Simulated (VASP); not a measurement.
# RbBH4 (F-43m) in VASP: a series of runs

RbBH4 is run at these levels: PBEsol+D3(BJ), PBEsol; tasks: single point.

Everything below comes from runs of VASP 6.6.1. Logs are shortened: lines on timing, memory, paths and dates and some standing lists are left out, and cuts for length are marked.

## Step 1: The cell of the first run

The structure is cubic, space group F-43m (No. 216). The conventional cell has a = 6.722 Å, b = 6.722 Å, c = 6.722 Å, α = 90.00°, β = 90.00°, γ = 90.00°. Rb (site symmetry -43m) has 12 H at 2.83 Å and 6 B at 3.36 Å within 3.7 Å. B (site symmetry -43m) has 4 H at 1.23 Å within 1.7 Å. H (site symmetry 3m) has 1 B at 1.23 Å within 1.7 Å.

## Step 2: Single point, PBEsol+D3(BJ)

INCAR

```
PREC     = Accurate       # precision mode
ENCUT    = 520            # plane-wave cutoff, eV
EDIFF    = 1E-7           # SCF threshold, eV
ISMEAR   = 0              # smearing method
SIGMA    = 0.01           # smearing width, eV
LREAL    = False          # projectors in reciprocal space
LASPH    = True           # aspherical terms in the spheres
NELM     = 100            # most SCF steps
ALGO     = Normal         # electronic algorithm
ISIF     = 2              # what is computed and relaxed
LWAVE    = False          # write WAVECAR
LCHARG   = False          # write CHGCAR
GGA      = PS             # functional
IVDW     = 12             # dispersion correction
NBANDS   = 17             # bands
```

KPOINTS

```
regular mesh
0
Gamma
  6 6 6
```

POSCAR

```
RbBH4
1.0
    4.7528874785      0.0000000000      0.0000000000
    2.3764437392      4.1161212977      0.0000000000
    2.3764437392      1.3720404326      3.8807163757
Rb B H
1 1 4
Direct
    0.0000000000      0.0000000000      0.0000000000
    0.5000000000      0.5000000000      0.5000000000
    0.6058005273      0.6058005273      0.6058005273
    0.1825984180      0.6058005273      0.6058005273
    0.6058005273      0.6058005273      0.1825984180
    0.6058005273      0.1825984180      0.6058005273
```

Potentials or basis: VASP PAW PBE potentials, release 64 (Rb_sv, B, H).

Run with:

```
cat potpaw_PBE.64/Rb_sv/POTCAR potpaw_PBE.64/B/POTCAR potpaw_PBE.64/H/POTCAR > POTCAR
mpirun -np 1 vasp_std > vasp.out
```

OUTCAR:

```text
PREC = Accurate
   ENCUT = 520
   EDIFF = 1E-7
   ISMEAR = 0
   LREAL = False
   LASPH = True
   NELM = 100
   ISIF = 2
   GGA = PS
   IVDW = 12
 IVDW          = 12

 ion  position               nearest neighbor table
   1  0.000  0.000  0.000-   4 2.83   4 2.83   6 2.83   5 2.83   6 2.83   5 2.83   3 2.83   3 2.83
                             3 2.83   6 2.83   5 2.83   4 2.83   2 3.36   2 3.36   2 3.36   2 3.36
   2  0.500  0.500  0.500-   3 1.23   5 1.23   6 1.23   4 1.23   1 3.36   1 3.36   1 3.36   1 3.36
                             1 3.36   1 3.36
   3  0.606  0.606  0.606-   2 1.23   1 2.83   1 2.83   1 2.83
   4  0.183  0.606  0.606-   2 1.23   1 2.83   1 2.83   1 2.83
   5  0.606  0.606  0.183-   2 1.23   1 2.83   1 2.83   1 2.83
   6  0.606  0.183  0.606-   2 1.23   1 2.83   1 2.83   1 2.83

  LATTYP: Found a face centered cubic cell.
 ALAT       =     6.7215979325

  Lattice vectors:

 A1 = (   4.7528874785,   0.0000000000,   0.0000000000)
 A2 = (   2.3764437392,   4.1161212977,   0.0000000000)
 A3 = (   2.3764437392,   1.3720404326,   3.8807163757)

Analysis of symmetry for initial positions (statically):
=====================================================================
 Subroutine PRICEL returns:
 Original cell was already a primitive cell.

 Routine SETGRP: Setting up the symmetry group for a
 face centered cubic supercell.

 Subroutine GETGRP returns: Found 24 space group operations
 (whereof 24 operations were pure point group operations)
 out of a pool of 48 trial point group operations.

The static configuration has the point symmetry T_d .

Analysis of symmetry for dynamics (positions and initial velocities):
=====================================================================
 Subroutine PRICEL returns:
 Original cell was already a primitive cell.

 Routine SETGRP: Setting up the symmetry group for a
 face centered cubic supercell.

 Subroutine GETGRP returns: Found 24 space group operations
 (whereof 24 operations were pure point group operations)
 out of a pool of 48 trial point group operations.

The dynamic configuration has the point symmetry T_d .

 Subroutine INISYM returns: Found 24 space group operations
 (whereof 24 operations are pure point group operations),
 and found     1 'primitive' translations

----------------------------------------------------------------------------------------

                                     Primitive cell

  volume of cell :      75.9202

  direct lattice vectors                    reciprocal lattice vectors
     4.752887478  0.000000000  0.000000000     0.210398417 -0.121473582 -0.085894794
     2.376443739  4.116121298  0.000000000     0.000000000  0.242947165 -0.085894794
     2.376443739  1.372040433  3.880716376     0.000000000  0.000000000  0.257684382

  length of vectors
     4.752887478  4.752887478  4.752887478     0.257684382  0.257684382  0.257684382

  position of ions in fractional coordinates (direct lattice)
     0.000000000  0.000000000  0.000000000
     0.500000000  0.500000000  0.500000000
     0.605800527  0.605800527  0.605800527
     0.182598418  0.605800527  0.605800527
     0.605800527  0.605800527  0.182598418
     0.605800527  0.182598418  0.605800527

  ion indices of the primitive-cell ions
   primitive index   ion index
                 1           1
                 2           2
                 3           3
                 4           4
                 5           5
                 6           6

----------------------------------------------------------------------------------------

 KPOINTS: regular mesh

Automatic generation of k-mesh.
 Grid dimensions read from file:
 generate k-points for:    6    6    6

 Generating k-lattice:

  Cartesian coordinates                     Fractional coordinates (reciprocal lattice)
     0.035066403 -0.020245597 -0.014315799     0.166666667  0.000000000 -0.000000000
     0.000000000  0.040491194 -0.014315799     0.000000000  0.166666667  0.000000000
     0.000000000  0.000000000  0.042947397     0.000000000  0.000000000  0.166666667

  Length of vectors
     0.042947397  0.042947397  0.042947397

  Shift w.r.t. Gamma in fractional coordinates (k-lattice)
     0.000000000  0.000000000  0.000000000

 Subroutine IBZKPT returns following result:
 ===========================================

 Found     16 irreducible k-points:

 Following reciprocal coordinates:
            Coordinates               Weight
  0.000000  0.000000  0.000000      1.000000
  0.166667  0.000000  0.000000      8.000000
  0.333333 -0.000000 -0.000000      8.000000
  0.500000  0.000000  0.000000      4.000000
  0.166667  0.166667  0.000000      6.000000
  0.333333  0.166667 -0.000000     24.000000
[... 8 lines left out ...]
 -0.333333  0.333333  0.166667     24.000000
 -0.333333  0.500000  0.166667     12.000000
   k-points           NKPTS =     16   k-points in BZ     NKDIM =     16   number of bands    NBANDS=     17
   number of dos      NEDOS =    301   number of ions     NIONS =      6
   total plane-waves  NPLWV =  46656
   dimension x,y,z NGX =    36 NGY =   36 NGZ =   36
   dimension x,y,z NGXF=    72 NGYF=   72 NGZF=   72
   ions per type =               1   1   4
   NGX,Y,Z   is equivalent  to a cutoff of  12.59, 12.59, 12.59 a.u.
   NGXF,Y,Z  is equivalent  to a cutoff of  25.18, 25.18, 25.18 a.u.
 SYSTEM =  unknown system
   PREC   = accura    normal or accurate (medium, high low for compatibility)
   ISTART =      0    job   : 0-new  1-cont  2-samecut
   ICHARG =      2    charge: 1-file 2-atom 10-const
   ISPIN  =      1    spin polarized calculation?
   LNONCOLLINEAR =      F non collinear calculations
   LSORBIT =      F    spin-orbit coupling
   LASPH  =      T    aspherical Exc in radial PAW
   ENCUT  =  520.0 eV  38.22 Ry    6.18 a.u.   8.84  8.84  8.84*2*pi/ulx,y,z
   NELM   =    100;   NELMIN=  2; NELMDL= -5     # of ELM steps
   EDIFF  = 0.1E-06   stopping-criterion for ELM
   LREAL  =      F    real-space projection
   EDIFFG = 0.1E-05   stopping-criterion for IOM
   NSW    =      0    number of steps for IOM
   IBRION =     -1    ionic relax: 0-MD 1-quasi-New 2-CG
   NFREE  =      0    steps in history (QN), initial steepest desc. (CG)
   ISIF   =      2    stress and relaxation
   ISYM   =      2    0-nonsym 1-usesym 2-fastsym
   POTIM  = 0.5000    time-step for ionic-motion
   TEBEG  =    0.0;   TEEND  =   0.0 temperature during run
   PSTRESS=    0.0 pullay stress
   NELECT =      16.0000    total number of electrons
   NUPDOWN=      -1.0000    fix difference up-down
   EMIN   =  10.00;   EMAX   =-10.00  energy-range for DOS
   EFERMI =   0.00;   METHOD = LEGACY
   ISMEAR =     0;   SIGMA  =   0.01  broadening in eV -4-tet -1-fermi 0-gaus
   EFERMI_NEDOS =   21; number of points for ismear=-14 and -15
   IALGO  =     38    algorithm
   IMIX   =      4    mixing-type and parameters
     AMIX     =   0.40;   BMIX     =  1.00
     AMIX_MAG =   1.60;   BMIX_MAG =  1.00
  volume/ion in A,a.u.               =      12.65        85.39
  Fermi-wavevector in a.u.,A,eV,Ry     =   0.974232  1.841031 12.913664  0.949128
  Thomas-Fermi vector in A             =   2.104675
   LORBIT       =      0    0 simple, 1 ext, 2 COOP (PROOUT), +10 PAW based schemes
   GGA     = PS    functional components
   LHFCALC =     F    Hartree Fock is set to
   AEXX    =    0.0000 exact exchange contribution
   IVDW    =    12    specifies the selected vdW correction
   LEPSILON=     F    determine dielectric tensor
   LRPA    =     F    only Hartree local field effects (RPA)
 non-spin polarized calculation
 Gauss-broadening in eV      SIGMA  =   0.01
  energy-cutoff  :      520.00
  volume of cell :       75.92
 maximum number of plane-waves:      2085
   NGX = 17   NGY = 17   NGZ = 17

 number of electron      16.0000001 magnetization

 Free energy of the ion-electron system (eV)
  ---------------------------------------------------
  ext. energy  EPLUGINS =         0.00000000
  ---------------------------------------------------
  free energy    TOTEN  =       -23.46912122 eV

  energy without entropy =      -23.46912122  energy(sigma->0) =      -23.46912122

 E-fermi :  -3.0935     XC(G=0):  -7.7592

 val. band max:       -3.1577339228   @ k =   0.0000   0.0000   0.0000
 cond. band min:       2.6003543468   @ k =   0.5000   0.5000   0.0000
 fundamental gap:      5.7580882695
 Fermi energy:        -3.0934781918

 k-point     1 :       0.0000    0.0000    0.0000
  band No.  band energies     occupation
      1     -26.6101      2.00000
      2     -10.7035      2.00000
      3     -10.7035      2.00000
      4     -10.7035      2.00000
      5      -9.0148      2.00000
      6      -3.1577      2.00000
[... 9 lines left out ...]
     16      12.0580      0.00000
     17      12.0580      0.00000

 k-point     2 :       0.1667    0.0000    0.0000
  band No.  band energies     occupation
      1     -26.6069      2.00000
      2     -10.8745      2.00000
      3     -10.7074      2.00000
      4     -10.7074      2.00000
      5      -8.7450      2.00000
      6      -3.4956      2.00000
[... 9 lines left out ...]
     16      10.6409      0.00000
     17      11.2314      0.00000

 k-point     3 :       0.3333   -0.0000   -0.0000
  band No.  band energies     occupation
      1     -26.6005      2.00000
      2     -11.1332      2.00000
      3     -10.7152      2.00000
      4     -10.7152      2.00000
      5      -8.2546      2.00000
      6      -4.1368      2.00000
[... 232 lines left out ...]
 k-point    15 :      -0.3333    0.3333    0.1667
  band No.  band energies     occupation
      1     -26.5942      2.00000
      2     -11.0550      2.00000
      3     -10.8568      2.00000
      4     -10.7876      2.00000
      5      -8.2314      2.00000
      6      -4.1383      2.00000
[... 9 lines left out ...]
     16       9.1101      0.00000
     17       9.9128      0.00000

 k-point    16 :      -0.3333    0.5000    0.1667
  band No.  band energies     occupation
      1     -26.5932      2.00000
      2     -10.9532      2.00000
      3     -10.8765      2.00000
      4     -10.8518      2.00000
      5      -8.3684      2.00000
      6      -4.0053      2.00000
[... 9 lines left out ...]
     16       9.2157      0.00000
     17       9.6232      0.00000

------------------------ aborting loop because EDIFF is reached ----------------------------------------

 Edisp (eV)   -0.45636

 E8    (eV) :    -0.2925

  FORCE on cell =-STRESS in cart. coord.  units (eV):
  Direction    XX          YY          ZZ          XY          YZ          ZX
  --------------------------------------------------------------------------------------
  -------------------------------------------------------------------------------------
  Total      -0.00840    -0.00840    -0.00840     0.00000    -0.00000     0.00000
  in kB      -0.17731    -0.17731    -0.17731     0.00000    -0.00000     0.00000
  external pressure =       -0.18 kB  Pullay stress =        0.00 kB

 VOLUME and BASIS-vectors are now :
 -----------------------------------------------------------------------------
  energy-cutoff  :      520.00
  volume of cell :       75.92
      direct lattice vectors                 reciprocal lattice vectors
     4.752887478  0.000000000  0.000000000     0.210398417 -0.121473582 -0.085894794
     2.376443739  4.116121298  0.000000000     0.000000000  0.242947165 -0.085894794
     2.376443739  1.372040433  3.880716376     0.000000000  0.000000000  0.257684382

 POSITION                                       TOTAL-FORCE (eV/Angst)
 -----------------------------------------------------------------------------------
      0.00000      0.00000      0.00000        -0.000000      0.000000      0.000000
      4.75289      2.74408      1.94036        -0.000000      0.000000      0.000000
      5.75860      3.32473      2.35094         0.020485      0.011827      0.008363
      3.74717      3.32473      2.35094        -0.020485      0.011827      0.008363
      4.75289      2.74408      0.70861         0.000000     -0.000000     -0.025089
      4.75289      1.58278      2.35094         0.000000     -0.023654      0.008363
 -----------------------------------------------------------------------------------
    total drift:                                0.000000      0.000000      0.000000

  FREE ENERGIE OF THE ION-ELECTRON SYSTEM (eV)
  ---------------------------------------------------
  free  energy   TOTEN  =       -23.9254851969 eV

  energy  without entropy=      -23.9254851969  energy(sigma->0) =      -23.92548520
```

Wall time 60 s (1 thread of Intel Xeon 8259CL, shared host); peak memory 0.19 GiB.

Results:

- Free energy: -23.9255 eV
- Pressure: 0.0 GPa
- Largest force: 0.025 eV/Å
- Band gap on the k mesh: 5.76 eV (least direct gap 5.86 eV)
- Dispersion energy per atom: -0.076 eV

Forces in eV/Å, atoms in the order of the input:
```
Rb   0.000  0.000  0.000
B    0.000  0.000  0.000
H    0.020  0.012  0.008
H   -0.020  0.012  0.008
H    0.000  0.000 -0.025
H    0.000 -0.024  0.008
```

Caveat: the PAW data sets were made with another functional, which shifts forces and pressure a little.

## Step 3: Single point, PBEsol

This run uses another cell than the first one, of 13.41 Å³/atom.

INCAR

```
SYSTEM = RbBH4
  PREC = Accurate
  ENCUT = 520
  EDIFF = 1E-6
  ISMEAR = 0
  SIGMA = 0.01
  LREAL = .False.
  LASPH = .True.
  NELM = 60
  ALGO = Normal
  ISIF = 2
  LWAVE = .False.
  LCHARG = .False.
  GGA = PS
  NBANDS = 17
```

KPOINTS

```
Automatic mesh
0
Gamma
  6 6 6
  0 0 0
```

POSCAR

```
RbBH4
1.0
    4.8462840586      0.0000000000      0.0000000000
    2.4231420293      4.1970051087      0.0000000000
    2.4231420293      1.3990017029      3.9569743641
Rb B H
1 1 4
Direct
    0.0000000000      0.0000000000      0.0000000000
    0.5000000000      0.5000000000      0.5000000000
    0.6039349148      0.6039349148      0.6039349148
    0.1881952555      0.6039349148      0.6039349148
    0.6039349148      0.6039349148      0.1881952555
    0.6039349148      0.1881952555      0.6039349148
```

Potentials or basis: VASP PAW PBE potentials, release 64 (Rb_sv, B, H).

Run with:

```
cat potpaw_PBE.64/Rb_sv/POTCAR potpaw_PBE.64/B/POTCAR potpaw_PBE.64/H/POTCAR > POTCAR
mpirun -np 1 vasp_std > vasp.out
```

Run time: 57 s. Hardware: 1 thread of Intel Xeon 8259CL, shared host; peak memory 0.18 GiB.

It converged, with:

```
Free energy            : -23.4833 eV
Pressure               : 0.0 GPa
Largest force          : 0.026 eV/Å
Band gap on the k mesh : 5.84 eV (least direct gap 5.95 eV)
```

Forces on the atoms (eV/Å):
```
Rb   0.000  0.000  0.000
B    0.000  0.000  0.000
H    0.021  0.012  0.009
H   -0.021  0.012  0.009
H    0.000  0.000 -0.026
H    0.000 -0.024  0.009
```

Levels at points of the mesh, in eV from the valence-band top:
```csv
k point,band 4,band 5,band 6,band 7,band 8,band 9,band 10,band 11,band 12,band 13
"(0.00, 0.00, 0.00)",-7.67,-5.74,0.00,0.00,0.00,6.23,7.47,7.47,7.47,9.06
"(0.50, 0.00, 0.00)",-7.68,-4.92,-1.17,-0.27,-0.27,7.18,8.41,9.71,9.71,10.09
"(0.50, 0.50, 0.00)",-7.75,-5.33,-0.79,-0.11,-0.11,5.84,8.33,9.84,10.27,10.96
```

Caveat: the PAW data sets were made with another functional, which shifts forces and pressure a little.
